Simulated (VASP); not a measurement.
A run of VASP 6.6.1:

INCAR

```
PREC = Accurate
ENCUT = 600
EDIFF = 1E-6
ISMEAR = 1
SIGMA = 0.1
LREAL = False
LASPH = True
NELM = 80
ALGO = Normal
ISIF = 3
LWAVE = False
LCHARG = False
GGA = PS
IBRION = 2
NSW = 90
EDIFFG = -0.01
KPAR = 4
```

File KPOINTS:

```
regular mesh
0
Gamma
  12 12 7
```

The input POSCAR:

```
TePd
1.0
    4.1521000000      0.0000000000      0.0000000000
   -2.0760500000      3.5958240791      0.0000000000
    0.0000000000      0.0000000000      5.6719000000
Te Pd
2 2
Direct
    0.3333333333      0.6666666667      0.2500000000
    0.6666666667      0.3333333333      0.7500000000
    0.0000000000      0.0000000000      0.0000000000
    0.0000000000      0.0000000000      0.5000000000
```

Potentials or basis: VASP PAW PBE potentials, release 64 (Te, Pd).

Run with:

```console
$ cat potpaw_PBE.64/Te/POTCAR potpaw_PBE.64/Pd/POTCAR > POTCAR
$ mpirun -np 4 vasp_std > vasp.out
```

Hardware: 4 MPI ranks on Intel(R) Xeon(R) Platinum 8559C (Emerald Rapids), with other jobs on the host.

Q: Estimate the wall time of this run.

A: It took 98 s on 4 MPI ranks on Intel(R) Xeon(R) Platinum 8559C (Emerald Rapids), on a shared host, peak memory 0.34 GiB a rank. Counts: scf iterations 44, k points 76, ion steps 5.
